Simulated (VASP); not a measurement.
A run of VASP 6.6.1 is set up as follows.

INCAR

```
PREC = Accurate ; ENCUT = 520
EDIFF = 1E-7 ; ISMEAR = -1
SIGMA = 0.01 ; LREAL = Auto
LASPH = True ; NELM = 100
ALGO = Fast ; ISIF = 2
LWAVE = False ; LCHARG = False
GGA = PE ; NELECT = 224.0
NBANDS = 130
```

Contents of KPOINTS:

```
Automatic mesh
0
Gamma
  3 3 3
```

POSCAR

```
Cu16PO7
1.0
   -4.2600000000      4.2600000000      4.2600000000
    4.2600000000     -4.2600000000      4.2600000000
    4.2600000000      4.2600000000     -4.2600000000
Cu P O
16 1 7
Direct
    0.2834008683      0.2834008683      0.2834008683
    0.7497205798      0.7497205798      0.2356292570
    0.7497205798      0.2356292570      0.7497205798
    0.2356292570      0.7497205798      0.7497205798
    0.7643707430      0.5140913227      0.5140913227
    0.2502794202      0.0000000000      0.4859086773
    0.2502794202      0.4859086773      0.0000000000
    0.7165991317      0.0000000000      0.0000000000
    0.5140913227      0.5140913227      0.7643707430
    0.0000000000      0.0000000000      0.7165991317
    0.0000000000      0.4859086773      0.2502794202
    0.4859086773      0.0000000000      0.2502794202
    0.5140913227      0.7643707430      0.5140913227
    0.0000000000      0.2502794202      0.4859086773
    0.0000000000      0.7165991317      0.0000000000
    0.4859086773      0.2502794202      0.0000000000
    0.0000000000      0.0000000000      0.0000000000
    0.5000000000      0.5000000000      0.0000000000
    0.5000000000      0.0000000000      0.5000000000
    0.0000000000      0.5000000000      0.5000000000
    0.5321084729      0.5321084729      0.5321084729
    0.0000000000      0.0000000000      0.4678915271
    0.0000000000      0.4678915271      0.0000000000
    0.4678915271      0.0000000000      0.0000000000
```

Potentials or basis: VASP PAW PBE potentials, release 64 (Cu, P, O).

Command:

```sh
$ cat potpaw_PBE.64/Cu/POTCAR potpaw_PBE.64/P/POTCAR potpaw_PBE.64/O/POTCAR > POTCAR
$ mpirun -np 1 vasp_std > vasp.out
```

Problem. Estimate the largest force.

Solution. 0.060 eV/Å.

Problem. What does it give for the band gap on the k mesh?

Solution. 0.71 eV, direct.

Forces in eV/Å, atoms in the order of the input:
```
Cu  -0.034 -0.034 -0.034
Cu   0.006  0.006  0.008
Cu   0.006  0.008  0.006
Cu   0.008  0.006  0.006
Cu   0.008 -0.006 -0.006
Cu   0.006 -0.008 -0.006
Cu   0.006 -0.006 -0.008
Cu  -0.034  0.034  0.034
Cu  -0.006 -0.006  0.008
Cu   0.034  0.034 -0.034
Cu  -0.008 -0.006  0.006
Cu  -0.006 -0.008  0.006
Cu  -0.006  0.008 -0.006
Cu  -0.008  0.006 -0.006
Cu   0.034 -0.034  0.034
Cu  -0.006  0.006 -0.008
P    0.000  0.000  0.000
O    0.000  0.000  0.000
O    0.000  0.000  0.000
O    0.000  0.000  0.000
O   -0.006 -0.006 -0.006
O    0.006  0.006 -0.006
O    0.006 -0.006  0.006
O   -0.006  0.006  0.006
```

Caveat: the cell carries a net charge on a neutralising background, which shifts energy and pressure; the cell is charged against a uniform background, so pressure and absolute levels hang on convention. As with any semilocal functional, this PBE gap is likely too small.

Timing: the PBE single point behind this (24 atoms in its input) took 7.1 min on one MPI rank of Intel Xeon Platinum 8488C (Sapphire Rapids). The host was shared, so the time is rough.
